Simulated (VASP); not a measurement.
# YC2 (I4/mmm) in VASP: a series of runs

YC2 is run at these levels: r2SCAN; tasks: single point.

Program: VASP 6.6.1. These are calculated values, not measurements. Logs are shortened: lines on timing, memory, paths and dates and some standing lists are left out, and cuts for length are marked.

### 1 The cell of the first run

It takes space group I4/mmm (No. 139, tetragonal). The conventional cell has a = 3.586 Å, b = 3.586 Å, c = 6.108 Å, α = 90.00°, β = 90.00°, γ = 90.00°. Y (site symmetry 4/mmm) has 10 C at 2.41 to 2.62 Å within 3.2 Å. Within 1.7 Å of C (site symmetry 4mm) lie 1 C at 1.29 Å.

### 2 Single point, r2SCAN (13.09 Å³/atom)

File POSCAR:

```
YC2
1.0
   -1.7929098259      1.7929098259      3.0541758031
    1.7929098259     -1.7929098259      3.0541758031
    1.7929098259      1.7929098259     -3.0541758031
Y C
1 2
Direct
    0.0000000000      0.0000000000      0.0000000000
    0.3944570385      0.3944570385      0.0000000000
    0.6055429615      0.6055429615      0.0000000000
```

File INCAR.step1:

```
SYSTEM = YC2
ALGO = Normal ; EDIFF = 1E-4
ENCUT = 520 ; GGA = PE
ISMEAR = 0 ; LASPH = .True.
LCHARG = .False. ; LREAL = .False.
LWAVE = .True. ; NBANDS = 16
NELM = 60 ; PREC = Accurate
SIGMA = 0.1
```

File INCAR.step2:

```
SYSTEM = YC2
ALGO = Normal ; EDIFF = 1E-7
ENCUT = 520 ; ISIF = 2
ISMEAR = 0 ; ISTART = 1
LASPH = .True. ; LCHARG = .False.
LMIXTAU = .True. ; LREAL = .False.
LWAVE = .False. ; METAGGA = R2SCAN
NBANDS = 16 ; NELM = 60
PREC = Accurate ; SIGMA = 0.1
```

File KPOINTS:

```
k-points
0
Gamma
  16 16 16
  0 0 0
```

Potentials or basis: VASP PAW PBE potentials, release 64 (Y_sv, C).

Launch:

```sh
$ cat potpaw_PBE.64/Y_sv/POTCAR potpaw_PBE.64/C/POTCAR > POTCAR
$ cp INCAR.step1 INCAR
$ mpirun -np 1 vasp_std > vasp.out
$ cp INCAR.step2 INCAR
$ mpirun -np 1 vasp_std > vasp.out
```

OUTCAR:

```text
SYSTEM = YC2
   EDIFF = 1E-7
   ENCUT = 520
   ISIF = 2
   ISMEAR = 0
   ISTART = 1
   LASPH = .True.
   LREAL = .False.
   METAGGA = R2SCAN
   NELM = 60
   PREC = Accurate

 ion  position               nearest neighbor table
   1  0.000  0.000  0.000-   2 2.41   3 2.41   3 2.62   2 2.62   3 2.62   2 2.62   3 2.62   2 2.62
                             2 2.62   3 2.62
   2  0.394  0.394  0.000-   3 1.29   1 2.41   1 2.62   1 2.62   1 2.62   1 2.62
   3  0.606  0.606  0.000-   2 1.29   1 2.41   1 2.62   1 2.62   1 2.62   1 2.62

  LATTYP: Found a body centered tetragonal cell.
 ALAT       =     3.5858196518
 C/A-ratio  =     1.7034742958

  Lattice vectors:

 A1 = (  -1.7929098259,   1.7929098259,   3.0541758031)
 A2 = (   1.7929098259,  -1.7929098259,   3.0541758031)
 A3 = (   1.7929098259,   1.7929098259,  -3.0541758031)

Analysis of symmetry for initial positions (statically):
=====================================================================
 Subroutine PRICEL returns:
 Original cell was already a primitive cell.

 Routine SETGRP: Setting up the symmetry group for a
 body centered tetragonal supercell.

 Subroutine GETGRP returns: Found 16 space group operations
 (whereof 16 operations were pure point group operations)
 out of a pool of 16 trial point group operations.

The static configuration has the point symmetry D_4h.

Analysis of symmetry for dynamics (positions and initial velocities):
=====================================================================
 Subroutine PRICEL returns:
 Original cell was already a primitive cell.

 Routine SETGRP: Setting up the symmetry group for a
 body centered tetragonal supercell.

 Subroutine GETGRP returns: Found 16 space group operations
 (whereof 16 operations were pure point group operations)
 out of a pool of 16 trial point group operations.

The dynamic configuration has the point symmetry D_4h.

 Subroutine INISYM returns: Found 16 space group operations
 (whereof 16 operations are pure point group operations),
 and found     1 'primitive' translations

----------------------------------------------------------------------------------------

                                     Primitive cell

  volume of cell :      39.2709

  direct lattice vectors                    reciprocal lattice vectors
    -1.792909826  1.792909826  3.054175803     0.000000000  0.278876267  0.163710288
     1.792909826 -1.792909826  3.054175803     0.278876267  0.000000000  0.163710288
     1.792909826  1.792909826 -3.054175803     0.278876267  0.278876267  0.000000000

  length of vectors
     3.969513966  3.969513966  3.969513966     0.323377536  0.323377536  0.394390600

  position of ions in fractional coordinates (direct lattice)
     0.000000000  0.000000000  0.000000000
     0.394457039  0.394457039  0.000000000
     0.605542961  0.605542961  0.000000000

  ion indices of the primitive-cell ions
   primitive index   ion index
                 1           1
                 2           2
                 3           3

----------------------------------------------------------------------------------------

 KPOINTS: k-points

Automatic generation of k-mesh.
 Grid dimensions read from file:
 generate k-points for:   16   16   16

 Generating k-lattice:

  Cartesian coordinates                     Fractional coordinates (reciprocal lattice)
     0.000000000  0.017429767  0.010231893     0.062500000  0.000000000  0.000000000
     0.017429767  0.000000000  0.010231893     0.000000000  0.062500000  0.000000000
     0.017429767  0.017429767  0.000000000     0.000000000  0.000000000  0.062500000

  Length of vectors
     0.020211096  0.020211096  0.024649412

  Shift w.r.t. Gamma in fractional coordinates (k-lattice)
     0.000000000  0.000000000  0.000000000

 Subroutine IBZKPT returns following result:
 ===========================================

 Found    349 irreducible k-points:

 Following reciprocal coordinates:
            Coordinates               Weight
  0.000000  0.000000  0.000000      1.000000
  0.062500  0.000000  0.000000      8.000000
  0.125000  0.000000  0.000000      8.000000
  0.187500 -0.000000  0.000000      8.000000
  0.250000  0.000000  0.000000      8.000000
  0.312500  0.000000  0.000000      8.000000
[... 16 lines left out ...]
 -0.125000  0.062500  0.000000     16.000000
 -0.062500  0.062500  0.000000      4.000000
 [... further k-points ...]
   k-points           NKPTS =    349   k-points in BZ     NKDIM =    349   number of bands    NBANDS=     16
   number of dos      NEDOS =    301   number of ions     NIONS =      3
   total plane-waves  NPLWV =  27000
   dimension x,y,z NGX =    30 NGY =   30 NGZ =   30
   dimension x,y,z NGXF=    60 NGYF=   60 NGZF=   60
   ions per type =               1   2
   NGX,Y,Z   is equivalent  to a cutoff of  12.56, 12.56, 12.56 a.u.
   NGXF,Y,Z  is equivalent  to a cutoff of  25.13, 25.13, 25.13 a.u.
 SYSTEM =  YC2
   PREC   = accura    normal or accurate (medium, high low for compatibility)
   ISTART =      1    job   : 0-new  1-cont  2-samecut
   ICHARG =      0    charge: 1-file 2-atom 10-const
   ISPIN  =      1    spin polarized calculation?
   LNONCOLLINEAR =      F non collinear calculations
   LSORBIT =      F    spin-orbit coupling
   LASPH  =      T    aspherical Exc in radial PAW
   ENCUT  =  520.0 eV  38.22 Ry    6.18 a.u.   7.38  7.38  7.38*2*pi/ulx,y,z
   NELM   =     60;   NELMIN=  2; NELMDL=  0     # of ELM steps
   EDIFF  = 0.1E-06   stopping-criterion for ELM
   LREAL  =      F    real-space projection
   EDIFFG = 0.1E-05   stopping-criterion for IOM
   NSW    =      0    number of steps for IOM
   IBRION =     -1    ionic relax: 0-MD 1-quasi-New 2-CG
   NFREE  =      0    steps in history (QN), initial steepest desc. (CG)
   ISIF   =      2    stress and relaxation
   ISYM   =      2    0-nonsym 1-usesym 2-fastsym
   POTIM  = 0.5000    time-step for ionic-motion
   TEBEG  =    0.0;   TEEND  =   0.0 temperature during run
   PSTRESS=    0.0 pullay stress
   NELECT =      19.0000    total number of electrons
   NUPDOWN=      -1.0000    fix difference up-down
   EMIN   =  10.00;   EMAX   =-10.00  energy-range for DOS
   EFERMI =   0.00;   METHOD = LEGACY
   ISMEAR =     0;   SIGMA  =   0.10  broadening in eV -4-tet -1-fermi 0-gaus
   EFERMI_NEDOS =   21; number of points for ismear=-14 and -15
   IALGO  =     38    algorithm
   IMIX   =      4    mixing-type and parameters
     AMIX     =   0.40;   BMIX     =  1.00
     AMIX_MAG =   1.60;   BMIX_MAG =  1.00
  volume/ion in A,a.u.               =      13.09        88.34
  Fermi-wavevector in a.u.,A,eV,Ry     =   1.285195  2.428667 22.473102  1.651726
  Thomas-Fermi vector in A             =   2.417344
   LORBIT       =      0    0 simple, 1 ext, 2 COOP (PROOUT), +10 PAW based schemes
   METAGGA = R2SCAN    functional components
   LHFCALC =     F    Hartree Fock is set to
   AEXX    =    0.0000 exact exchange contribution
   IVDW    =     0    specifies the selected vdW correction
   LEPSILON=     F    determine dielectric tensor
   LRPA    =     F    only Hartree local field effects (RPA)
 non-spin polarized calculation
 Gauss-broadening in eV      SIGMA  =   0.10
  energy-cutoff  :      520.00
  volume of cell :       39.27
 maximum number of plane-waves:      1081
 NGX is ok and might be reduce to    30
   NGX = 15   NGY = 15   NGZ = 15

 number of electron      19.0000000 magnetization

 Free energy of the ion-electron system (eV)
  ---------------------------------------------------
  ext. energy  EPLUGINS =         0.00000000
  ---------------------------------------------------
  free energy    TOTEN  =       -41.22733481 eV

  energy without entropy =      -41.22405745  energy(sigma->0) =      -41.22569613

 E-fermi :   5.5299     XC(G=0): -11.6635

 val. band max:        5.5253113675   @ k =   0.5000   0.1250   0.0625
 cond. band min:       5.5424597513   @ k =  -0.3750  -0.4375   0.3125
 fundamental gap:      0.0171483838
 Fermi energy:         5.5298672628

 k-point     1 :       0.0000    0.0000    0.0000
  band No.  band energies     occupation
      1     -38.4742      2.00000
      2     -17.7880      2.00000
      3     -17.7880      2.00000
      4     -17.5923      2.00000
      5     -11.3523      2.00000
      6      -0.8052      2.00000
[... 8 lines left out ...]
     15      13.9678      0.00000
     16      14.5273      0.00000

 k-point     2 :       0.0625    0.0000    0.0000
  band No.  band energies     occupation
      1     -38.4726      2.00000
      2     -17.8127      2.00000
      3     -17.7870      2.00000
      4     -17.5986      2.00000
      5     -11.3085      2.00000
      6      -0.9432      2.00000
[... 8 lines left out ...]
     15      14.1681      0.00000
     16      14.3180      0.00000

 k-point     3 :       0.1250    0.0000    0.0000
  band No.  band energies     occupation
      1     -38.4679      2.00000
      2     -17.8838      2.00000
      3     -17.7844      2.00000
      4     -17.6142      2.00000
      5     -11.1843      2.00000
      6      -1.2457      2.00000
[... 8 lines left out ...]
     15      13.7658      0.00000
     16      14.0916      0.00000

 k-point     4 :       0.1875   -0.0000    0.0000
  band No.  band energies     occupation
      1     -38.4608      2.00000
      2     -17.9897      2.00000
      3     -17.7804      2.00000
      4     -17.6340      2.00000
      5     -11.0000      2.00000
      6      -1.5991      2.00000
[... 8 lines left out ...]
     15      13.0353      0.00000
     16      13.5586      0.00000

 k-point     5 :       0.2500    0.0000    0.0000
  band No.  band energies     occupation
      1     -38.4524      2.00000
      2     -18.1111      2.00000
      3     -17.7756      2.00000
      4     -17.6550      2.00000
      5     -10.7838      2.00000
      6      -1.9541      2.00000
[... 8 lines left out ...]
     15      12.2947      0.00000
     16      12.8477      0.00000

 k-point     6 :       0.3125    0.0000    0.0000
  band No.  band energies     occupation
      1     -38.4441      2.00000
      2     -18.2284      2.00000
      3     -17.7708      2.00000
      4     -17.6748      2.00000
      5     -10.5675      2.00000
      6      -2.2782      2.00000
[... 8 lines left out ...]
     15      11.9266      0.00000
     16      12.0098      0.00000

 k-point     7 :       0.3750   -0.0000    0.0000
  band No.  band energies     occupation
      1     -38.4369      2.00000
      2     -18.3244      2.00000
      3     -17.7666      2.00000
      4     -17.6910      2.00000
      5     -10.3830      2.00000
      6      -2.5407      2.00000
[... 8 lines left out ...]
     15      12.0547      0.00000
     16      12.7096      0.00000

 k-point     8 :       0.4375    0.0000    0.0000
  band No.  band energies     occupation
      1     -38.4322      2.00000
      2     -18.3870      2.00000
      3     -17.7639      2.00000
      4     -17.7017      2.00000
      5     -10.2587      2.00000
      6      -2.7128      2.00000
[... 8 lines left out ...]
     15      12.1968      0.00000
     16      13.2811      0.00000

 k-point     9 :       0.5000    0.0000    0.0000
  band No.  band energies     occupation
      1     -38.4305      2.00000
      2     -18.4087      2.00000
      3     -17.7629      2.00000
      4     -17.7054      2.00000
      5     -10.2147      2.00000
      6      -2.7729      2.00000
[... 8 lines left out ...]
     15      12.2442      0.00000
     16      13.3839      0.00000
[... 172 lines left out ...]
 k-point    19 :      -0.3750    0.0625   -0.0000
  band No.  band energies     occupation
      1     -38.4370      2.00000
      2     -18.3082      2.00000
      3     -17.7799      2.00000
      4     -17.6840      2.00000
      5     -10.4227      2.00000
      6      -2.3581      2.00000
[... 8 lines left out ...]
     15      12.1092      0.00000
     16      12.8730      0.00000

 k-point    20 :      -0.3125    0.0625    0.0000
  band No.  band energies     occupation
      1     -38.4443      2.00000
      2     -18.2122      2.00000
      3     -17.7839      2.00000
      4     -17.6647      2.00000
      5     -10.6014      2.00000
      6      -2.0446      2.00000
[... 8 lines left out ...]
     15      12.2568      0.00000
     16      12.8412      0.00000

 k-point    21 :      -0.2500    0.0625    0.0000
  band No.  band energies     occupation
      1     -38.4527      2.00000
      2     -18.0975      2.00000
      3     -17.7892      2.00000
      4     -17.6435      2.00000
      5     -10.8061      2.00000
      6      -1.6762      2.00000
[... 8 lines left out ...]
     15      12.1499      0.00000
     16      13.5064      0.00000

 k-point    22 :      -0.1875    0.0625   -0.0000
  band No.  band energies     occupation
      1     -38.4608      2.00000
      2     -17.9809      2.00000
      3     -17.7948      2.00000
      4     -17.6229      2.00000
      5     -11.0069      2.00000
      6      -1.2899      2.00000
[... 8 lines left out ...]
     15      12.8560      0.00000
     16      14.0733      0.00000

 k-point    23 :      -0.1250    0.0625    0.0000
  band No.  band energies     occupation
      1     -38.4674      2.00000
      2     -17.8814      2.00000
      3     -17.7997      2.00000
      4     -17.6059      2.00000
      5     -11.1735      2.00000
      6      -0.9453      2.00000
[... 8 lines left out ...]
     15      13.5377      0.00000
     16      14.4378      0.00000

 k-point    24 :      -0.0625    0.0625    0.0000
  band No.  band energies     occupation
      1     -38.4715      2.00000
      2     -17.8200      2.00000
      3     -17.7991      2.00000
      4     -17.5965      2.00000
      5     -11.2799      2.00000
      6      -0.7909      2.00000
[... 8 lines left out ...]
     15      14.0629      0.00000
     16      14.2777      0.00000

 [... further k-points ...]
[... 5 lines left out ...]
  --------------------------------------------------------------------------------------
  -------------------------------------------------------------------------------------
  Total        1.9948058      1.9948058      2.1425912      0.0000000     -0.0000000      0.0000000
  in kB       81.3842371     81.3842371     87.4135931      0.0000000     -0.0000000      0.0000000
  external PRESSURE =      83.3940224 kB  Pullay stress =       0.0000000 kB

 VOLUME and BASIS-vectors are now :
 -----------------------------------------------------------------------------
  energy-cutoff  :      520.00
  volume of cell :       39.27
      direct lattice vectors                 reciprocal lattice vectors
    -1.792909826  1.792909826  3.054175803     0.000000000  0.278876267  0.163710288
     1.792909826 -1.792909826  3.054175803     0.278876267  0.000000000  0.163710288
     1.792909826  1.792909826 -3.054175803     0.278876267  0.278876267  0.000000000

 POSITION                                       TOTAL-FORCE (eV/Angst)
 -----------------------------------------------------------------------------------
      0.00000      0.00000      0.00000         0.000000      0.000000     -0.000000
      0.00000      0.00000      2.40948        -0.000000     -0.000000     -0.180470
      0.00000      0.00000      3.69887        -0.000000     -0.000000      0.180470
 -----------------------------------------------------------------------------------
    total drift:                               -0.000000     -0.000000     -0.000000

  FREE ENERGIE OF THE ION-ELECTRON SYSTEM (eV)
  ---------------------------------------------------
  free  energy   TOTEN  =       -41.2273348135 eV

  energy  without entropy=      -41.2240574482  energy(sigma->0) =      -41.22569613
```

It took 26 min on 1 thread of Oxide Virtual Turin-like, shared host; peak memory 0.34 GiB.

Results:

```yaml
Free_energy: -41.2273 eV
Pressure: 8.3 GPa
Largest_force: 0.180 eV/Å
Band_gap_on_the_k_mesh: zero (an odd number of electrons rules out a gap without spin polarisation)
```

Forces in eV/Å, atoms in the order of the input:
```
Y    0.000  0.000  0.000
C    0.000  0.000 -0.180
C    0.000  0.000  0.180
```

Caveat: the cell stands under pressure; the PAW data sets were made with another functional, which shifts forces and pressure a little.

(Part 1 of 2 ends here.)
